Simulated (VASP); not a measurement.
# LaTe (Fm-3m) in VASP: a series of runs

LaTe is run at these levels: PBEsol; tasks: single point.

All numbers are computed with VASP 6.6.1; they aren't measurements. Logs are shortened: lines on timing, memory, paths and dates and some standing lists are left out, and cuts for length are marked.

## (1) The cell of the first run

It takes space group Fm-3m (No. 225, cubic). Conventional cell: a = 6.474 Å, b = 6.474 Å, c = 6.474 Å, α = 90.00°, β = 90.00°, γ = 90.00°. La (site symmetry m-3m) has 6 Te at 3.24 Å within 4.3 Å. Within 4.3 Å of Te (site symmetry m-3m) lie 6 La at 3.24 Å.

## (2) Single point, PBEsol (33.91 Å³/atom)

Input file INCAR:

```
SYSTEM = LaTe
PREC = Accurate ; ENCUT = 520
EDIFF = 1E-6 ; ISMEAR = 0
SIGMA = 0.05 ; LREAL = .FALSE.
LASPH = .TRUE. ; NELM = 100
ALGO = Normal ; ISIF = 2
LWAVE = .FALSE. ; LCHARG = .FALSE.
GGA = PS ; NBANDS = 16
```

Input file KPOINTS:

```
Automatic mesh
0
G
  12 12 12
  0 0 0
```

Input file POSCAR:

```
LaTe
1.0
    0.0000000000      3.2368688679      3.2368688679
    3.2368688679      0.0000000000      3.2368688679
    3.2368688679      3.2368688679      0.0000000000
La Te
1 1
Direct
    0.0000000000      0.0000000000      0.0000000000
    0.5000000000      0.5000000000      0.5000000000
```

Potentials or basis: VASP PAW PBE potentials, release 64 (La, Te).

Run with:

```
$ cat potpaw_PBE.64/La/POTCAR potpaw_PBE.64/Te/POTCAR > POTCAR
$ mpirun -np 1 vasp_std > vasp.out
```

OUTCAR:

```text
SYSTEM = LaTe
   PREC = Accurate
   ENCUT = 520
   EDIFF = 1E-6
   ISMEAR = 0
   LREAL = .FALSE.
   LASPH = .TRUE.
   NELM = 100
   ISIF = 2
   GGA = PS

 ion  position               nearest neighbor table
   1  0.000  0.000  0.000-   2 3.24   2 3.24   2 3.24   2 3.24   2 3.24   2 3.24
   2  0.500  0.500  0.500-   1 3.24   1 3.24   1 3.24   1 3.24   1 3.24   1 3.24

  LATTYP: Found a face centered cubic cell.
 ALAT       =     6.4737377358

  Lattice vectors:

 A1 = (   0.0000000000,   3.2368688679,   3.2368688679)
 A2 = (   3.2368688679,   0.0000000000,   3.2368688679)
 A3 = (   3.2368688679,   3.2368688679,   0.0000000000)

Analysis of symmetry for initial positions (statically):
=====================================================================
 Subroutine PRICEL returns:
 Original cell was already a primitive cell.

 Routine SETGRP: Setting up the symmetry group for a
 face centered cubic supercell.

 Subroutine GETGRP returns: Found 48 space group operations
 (whereof 48 operations were pure point group operations)
 out of a pool of 48 trial point group operations.

The static configuration has the point symmetry O_h .

Analysis of symmetry for dynamics (positions and initial velocities):
=====================================================================
 Subroutine PRICEL returns:
 Original cell was already a primitive cell.

 Routine SETGRP: Setting up the symmetry group for a
 face centered cubic supercell.

 Subroutine GETGRP returns: Found 48 space group operations
 (whereof 48 operations were pure point group operations)
 out of a pool of 48 trial point group operations.

The dynamic configuration has the point symmetry O_h .

 Subroutine INISYM returns: Found 48 space group operations
 (whereof 48 operations are pure point group operations),
 and found     1 'primitive' translations

----------------------------------------------------------------------------------------

                                     Primitive cell

  volume of cell :      67.8274

  direct lattice vectors                    reciprocal lattice vectors
     0.000000000  3.236868868  3.236868868    -0.154470268  0.154470268  0.154470268
     3.236868868  0.000000000  3.236868868     0.154470268 -0.154470268  0.154470268
     3.236868868  3.236868868  0.000000000     0.154470268  0.154470268 -0.154470268

  length of vectors
     4.577623853  4.577623853  4.577623853     0.267550352  0.267550352  0.267550352

  position of ions in fractional coordinates (direct lattice)
     0.000000000  0.000000000  0.000000000
     0.500000000  0.500000000  0.500000000

  ion indices of the primitive-cell ions
   primitive index   ion index
                 1           1
                 2           2

----------------------------------------------------------------------------------------

 KPOINTS: Automatic mesh

Automatic generation of k-mesh.
 Grid dimensions read from file:
 generate k-points for:   12   12   12

 Generating k-lattice:

  Cartesian coordinates                     Fractional coordinates (reciprocal lattice)
    -0.012872522  0.012872522  0.012872522     0.083333333  0.000000000  0.000000000
     0.012872522 -0.012872522  0.012872522     0.000000000  0.083333333  0.000000000
     0.012872522  0.012872522 -0.012872522     0.000000000  0.000000000  0.083333333

  Length of vectors
     0.022295863  0.022295863  0.022295863

  Shift w.r.t. Gamma in fractional coordinates (k-lattice)
     0.000000000  0.000000000  0.000000000

 Subroutine IBZKPT returns following result:
 ===========================================

 Found     72 irreducible k-points:

 Following reciprocal coordinates:
            Coordinates               Weight
  0.000000  0.000000  0.000000      1.000000
  0.083333  0.000000  0.000000      8.000000
  0.166667  0.000000  0.000000      8.000000
  0.250000  0.000000  0.000000      8.000000
  0.333333  0.000000  0.000000      8.000000
  0.416667  0.000000  0.000000      8.000000
[... 16 lines left out ...]
  0.500000  0.166667  0.000000     24.000000
 -0.416667  0.166667  0.000000     24.000000
 [... further k-points ...]
   k-points           NKPTS =     72   k-points in BZ     NKDIM =     72   number of bands    NBANDS=     16
   number of dos      NEDOS =    301   number of ions     NIONS =      2
   total plane-waves  NPLWV =  46656
   dimension x,y,z NGX =    36 NGY =   36 NGZ =   36
   dimension x,y,z NGXF=    72 NGYF=   72 NGZF=   72
   ions per type =               1   1
   NGX,Y,Z   is equivalent  to a cutoff of  13.07, 13.07, 13.07 a.u.
   NGXF,Y,Z  is equivalent  to a cutoff of  26.15, 26.15, 26.15 a.u.
 SYSTEM =  LaTe
   PREC   = accura    normal or accurate (medium, high low for compatibility)
   ISTART =      0    job   : 0-new  1-cont  2-samecut
   ICHARG =      2    charge: 1-file 2-atom 10-const
   ISPIN  =      1    spin polarized calculation?
   LNONCOLLINEAR =      F non collinear calculations
   LSORBIT =      F    spin-orbit coupling
   LASPH  =      T    aspherical Exc in radial PAW
   ENCUT  =  520.0 eV  38.22 Ry    6.18 a.u.   8.51  8.51  8.51*2*pi/ulx,y,z
   NELM   =    100;   NELMIN=  2; NELMDL= -5     # of ELM steps
   EDIFF  = 0.1E-05   stopping-criterion for ELM
   LREAL  =      F    real-space projection
   EDIFFG = 0.1E-04   stopping-criterion for IOM
   NSW    =      0    number of steps for IOM
   IBRION =     -1    ionic relax: 0-MD 1-quasi-New 2-CG
   NFREE  =      0    steps in history (QN), initial steepest desc. (CG)
   ISIF   =      2    stress and relaxation
   ISYM   =      2    0-nonsym 1-usesym 2-fastsym
   POTIM  = 0.5000    time-step for ionic-motion
   TEBEG  =    0.0;   TEEND  =   0.0 temperature during run
   PSTRESS=    0.0 pullay stress
   NELECT =      17.0000    total number of electrons
   NUPDOWN=      -1.0000    fix difference up-down
   EMIN   =  10.00;   EMAX   =-10.00  energy-range for DOS
   EFERMI =   0.00;   METHOD = LEGACY
   ISMEAR =     0;   SIGMA  =   0.05  broadening in eV -4-tet -1-fermi 0-gaus
   EFERMI_NEDOS =   21; number of points for ismear=-14 and -15
   IALGO  =     38    algorithm
   IMIX   =      4    mixing-type and parameters
     AMIX     =   0.40;   BMIX     =  1.00
     AMIX_MAG =   1.60;   BMIX_MAG =  1.00
  volume/ion in A,a.u.               =      33.91       228.86
  Fermi-wavevector in a.u.,A,eV,Ry     =   1.032181  1.950540 14.495626  1.065398
  Thomas-Fermi vector in A             =   2.166366
   LORBIT       =      0    0 simple, 1 ext, 2 COOP (PROOUT), +10 PAW based schemes
   GGA     = PS    functional components
   LHFCALC =     F    Hartree Fock is set to
   AEXX    =    0.0000 exact exchange contribution
   IVDW    =     0    specifies the selected vdW correction
   LEPSILON=     F    determine dielectric tensor
   LRPA    =     F    only Hartree local field effects (RPA)
 non-spin polarized calculation
 Gauss-broadening in eV      SIGMA  =   0.05
  energy-cutoff  :      520.00
  volume of cell :       67.83
 maximum number of plane-waves:      1853
 NGX is ok and might be reduce to    36
   NGX = 17   NGY = 17   NGZ = 17

 number of electron      16.9999999 magnetization

 Free energy of the ion-electron system (eV)
  ---------------------------------------------------
  ext. energy  EPLUGINS =         0.00000000
  ---------------------------------------------------
  free energy    TOTEN  =       -12.05708001 eV

  energy without entropy =      -12.05528174  energy(sigma->0) =      -12.05618088

 E-fermi :   8.0723     XC(G=0):  -9.6079

 val. band max:        8.0718890325   @ k =  -0.1667   0.2500   0.0833
 cond. band min:       8.0793574099   @ k =   0.1667   0.0000   0.0000
 fundamental gap:      0.0074683775
 Fermi energy:         8.0722998461

 k-point     1 :       0.0000    0.0000    0.0000
  band No.  band energies     occupation
      1     -25.4368      2.00000
      2      -9.0919      2.00000
      3      -9.0919      2.00000
      4      -9.0919      2.00000
      5      -4.2353      2.00000
      6       5.7514      2.00000
[... 8 lines left out ...]
     15       9.4609      0.00000
     16       9.5561      0.00000

 k-point     2 :       0.0833    0.0000    0.0000
  band No.  band energies     occupation
      1     -25.4354      2.00000
      2      -9.1257      2.00000
      3      -9.0928      2.00000
      4      -9.0928      2.00000
      5      -4.1671      2.00000
      6       5.4239      2.00000
[... 8 lines left out ...]
     15       9.5573      0.00000
     16       9.5654      0.00000

 k-point     3 :       0.1667    0.0000    0.0000
  band No.  band energies     occupation
      1     -25.4316      2.00000
      2      -9.2147      2.00000
      3      -9.0954      2.00000
      4      -9.0954      2.00000
      5      -3.9807      2.00000
      6       4.7310      2.00000
[... 8 lines left out ...]
     15       9.5594      0.00000
     16       9.5969      0.00000

 k-point     4 :       0.2500    0.0000    0.0000
  band No.  band energies     occupation
      1     -25.4265      2.00000
      2      -9.3293      2.00000
      3      -9.0989      2.00000
      4      -9.0989      2.00000
      5      -3.7236      2.00000
      6       4.0027      2.00000
[... 8 lines left out ...]
     15       9.5626      0.00000
     16       9.6641      0.00000
[... 324 lines left out ...]
 k-point    22 :       0.4167    0.1667    0.0000
  band No.  band energies     occupation
      1     -25.4170      2.00000
      2      -9.4279      2.00000
      3      -9.1421      2.00000
      4      -9.1363      2.00000
      5      -3.4841      2.00000
      6       3.4190      2.00000
[... 8 lines left out ...]
     15       9.5459      0.00000
     16       9.7555      0.00000

 k-point    23 :       0.5000    0.1667    0.0000
  band No.  band energies     occupation
      1     -25.4144      2.00000
      2      -9.4735      2.00000
      3      -9.1574      2.00000
      4      -9.1300      2.00000
      5      -3.3668      2.00000
      6       3.2476      2.00000
[... 8 lines left out ...]
     15       9.5400      0.00000
     16       9.8354      0.00000

 k-point    24 :      -0.4167    0.1667    0.0000
  band No.  band energies     occupation
      1     -25.4140      2.00000
      2      -9.4807      2.00000
      3      -9.1709      2.00000
      4      -9.1191      2.00000
      5      -3.3290      2.00000
      6       3.1668      2.00000
[... 8 lines left out ...]
     15       9.5369      0.00000
     16       9.9792      0.00000

 [... further k-points ...]

------------------------ aborting loop because EDIFF is reached ----------------------------------------

  FORCE on cell =-STRESS in cart. coord.  units (eV):
  Direction    XX          YY          ZZ          XY          YZ          ZX
  --------------------------------------------------------------------------------------
  -------------------------------------------------------------------------------------
  Total       -0.9541909     -0.9541909     -0.9541909      0.0000000     -0.0000000      0.0000000
  in kB      -22.5393064    -22.5393064    -22.5393064      0.0000000     -0.0000000      0.0000000
  external PRESSURE =     -22.5393064 kB  Pullay stress =       0.0000000 kB

 VOLUME and BASIS-vectors are now :
 -----------------------------------------------------------------------------
  energy-cutoff  :      520.00
  volume of cell :       67.83
      direct lattice vectors                 reciprocal lattice vectors
     0.000000000  3.236868868  3.236868868    -0.154470268  0.154470268  0.154470268
     3.236868868  0.000000000  3.236868868     0.154470268 -0.154470268  0.154470268
     3.236868868  3.236868868  0.000000000     0.154470268  0.154470268 -0.154470268

 POSITION                                       TOTAL-FORCE (eV/Angst)
 -----------------------------------------------------------------------------------
      0.00000      0.00000      0.00000        -0.000000     -0.000000      0.000000
      3.23687      3.23687      3.23687         0.000000      0.000000     -0.000000
 -----------------------------------------------------------------------------------
    total drift:                                0.000000      0.000000      0.000000

  FREE ENERGIE OF THE ION-ELECTRON SYSTEM (eV)
  ---------------------------------------------------
  free  energy   TOTEN  =       -12.0570800134 eV

  energy  without entropy=      -12.0552817376  energy(sigma->0) =      -12.05618088
```

Wall time 2.4 min (1 thread of Intel Xeon 8259CL, shared host); peak memory 0.28 GiB.

Results:

```
Free energy            : -12.0571 eV
Pressure               : -2.3 GPa
Band gap on the k mesh : zero (an odd number of electrons rules out a gap without spin polarisation)
```

Caveat: the PAW data sets were made with another functional, which shifts forces and pressure a little; spin-orbit coupling is left out, which moves the levels of the heavy elements.

## (3) Single point, PBEsol (26.09 Å³/atom)

This run uses another cell than the first one, of 26.09 Å³/atom.

Input file INCAR:

```
  ALGO = Normal
  EDIFF = 1E-6
  ENCUT = 520
  GGA = PS
  ISIF = 2
  ISMEAR = 0
  LASPH = T
  LCHARG = F
  LREAL = F
  LWAVE = F
  NBANDS = 16
  NELM = 80
  PREC = Accurate
  SIGMA = 0.05
```

Input file KPOINTS:

```
k-points
0
Gamma
  14 14 14
```

Input file POSCAR:

```
LaTe
1.0
    0.0000000000      2.9658145276      2.9658145276
    2.9658145276      0.0000000000      2.9658145276
    2.9658145276      2.9658145276      0.0000000000
La Te
1 1
Direct
    0.0000000000      0.0000000000      0.0000000000
    0.5000000000      0.5000000000      0.5000000000
```

Potentials or basis: VASP PAW PBE potentials, release 64 (La, Te).

Run with:

```
$ cat potpaw_PBE.64/La/POTCAR potpaw_PBE.64/Te/POTCAR > POTCAR
$ mpirun -np 1 vasp_std > vasp.out
```

It took 2.1 min on 1 thread of Intel Xeon 8259CL, shared host; peak memory 0.26 GiB.

The run converged. Its results:

| Quantity | Value |
| --- | --- |
| Free energy | -11.3138 eV |
| Pressure | 22.7 GPa |
| Band gap on the k mesh | zero (an odd number of electrons rules out a gap without spin polarisation) |

Levels at points of the mesh, in eV from the Fermi level:
| k point | band 6 | band 7 | band 8 | band 9 | band 10 | band 11 | band 12 | band 13 |
| --- | --- | --- | --- | --- | --- | --- | --- | --- |
| (0.00, 0.00, 0.00) | -2.00 | -2.00 | -2.00 | -0.11 | -0.11 | -0.11 | 0.94 | 0.94 |
| (0.50, 0.00, 0.00) | -5.81 | -4.32 | -4.32 | 1.28 | 2.00 | 2.00 | 2.47 | 2.47 |
| (0.50, 0.50, 0.00) | -3.08 | -2.23 | -2.23 | -2.21 | 2.20 | 2.21 | 2.34 | 2.37 |

Caveat: the cell stands under pressure; the PAW data sets were made with another functional, which shifts forces and pressure a little; spin-orbit coupling is left out, which moves the levels of the heavy elements.

## (4) Single point, PBEsol (27.39 Å³/atom)

This run uses another cell than the first one, of 27.39 Å³/atom.

Input file INCAR:

```
ALGO     = Normal         # electronic algorithm
EDIFF    = 1E-6           # SCF threshold, eV
ENCUT    = 520            # plane-wave cutoff, eV
GGA      = PS             # functional
ISIF     = 2              # what is computed and relaxed
ISMEAR   = 0              # smearing method
LASPH    = T              # aspherical terms in the spheres
LCHARG   = F              # write CHGCAR
LREAL    = F              # projectors in reciprocal space
LWAVE    = F              # write WAVECAR
NBANDS   = 16             # bands
NELM     = 100            # most SCF steps
PREC     = Accurate       # precision mode
SIGMA    = 0.05           # smearing width, eV
```

KPOINTS is that of step 3.

Input file POSCAR:

```
LaTe
1.0
    0.0000000000      3.0144430808      3.0144430808
    3.0144430808      0.0000000000      3.0144430808
    3.0144430808      3.0144430808      0.0000000000
La Te
1 1
Direct
    0.0000000000      0.0000000000      0.0000000000
    0.5000000000      0.5000000000      0.5000000000
```

Run with:

```
$ cat potpaw_PBE.64/La/POTCAR potpaw_PBE.64/Te/POTCAR > POTCAR
$ mpirun -np 1 vasp_std > vasp.out
```

Run time: 2 min. Hardware: 1 thread of Intel Xeon 8259CL, shared host; peak memory 0.27 GiB.

Results (log left out):

| Property | Result |
| --- | --- |
| Free energy | -11.6271 eV |
| Pressure | 16.0 GPa |
| Band gap on the k mesh | zero (an odd number of electrons rules out a gap without spin polarisation) |

Levels at points of the mesh, in eV from the Fermi level:
| k point | band 7 | band 8 | band 9 | band 10 | band 11 | band 12 |
| --- | --- | --- | --- | --- | --- | --- |
| (0.00, 0.00, 0.00) | -2.07 | -2.07 | -0.09 | -0.09 | -0.09 | 0.87 |
| (0.50, 0.00, 0.00) | -4.23 | -4.23 | 1.19 | 1.84 | 1.84 | 2.26 |
| (0.50, 0.50, 0.00) | -2.36 | -2.36 | -2.09 | 2.03 | 2.03 | 2.17 |

Caveat: the cell stands under pressure; the PAW data sets were made with another functional, which shifts forces and pressure a little; spin-orbit coupling is left out, which moves the levels of the heavy elements.

## (5) Summary

| cell | k mesh | gap on the mesh (eV) | pressure (GPa) |
| --- | --- | --- | --- |
| a = 4.578 Å, angles 60.0°, 2 atoms | 12 × 12 × 12 | none | -2.3 |
| a = 4.194 Å, angles 60.0°, 2 atoms | 14 × 14 × 14 | none | 22.7 |
| a = 4.263 Å, angles 60.0°, 2 atoms | 14 × 14 × 14 | none | 16.0 |

Alike in all rows: task single point; level PBEsol; potentials or basis VASP PAW PBE potentials, release 64 (La, Te); no spin polarisation; cutoff (eV) 520; smearing gaussian 0.05 eV.

Caveats: the PAW data sets were made with another functional, which shifts forces and pressure a little; spin-orbit coupling is left out, which moves the levels of the heavy elements; the cell stands under pressure (at least some runs).

Total energies depend on the potentials used, so only differences within one code and one set of settings carry meaning.
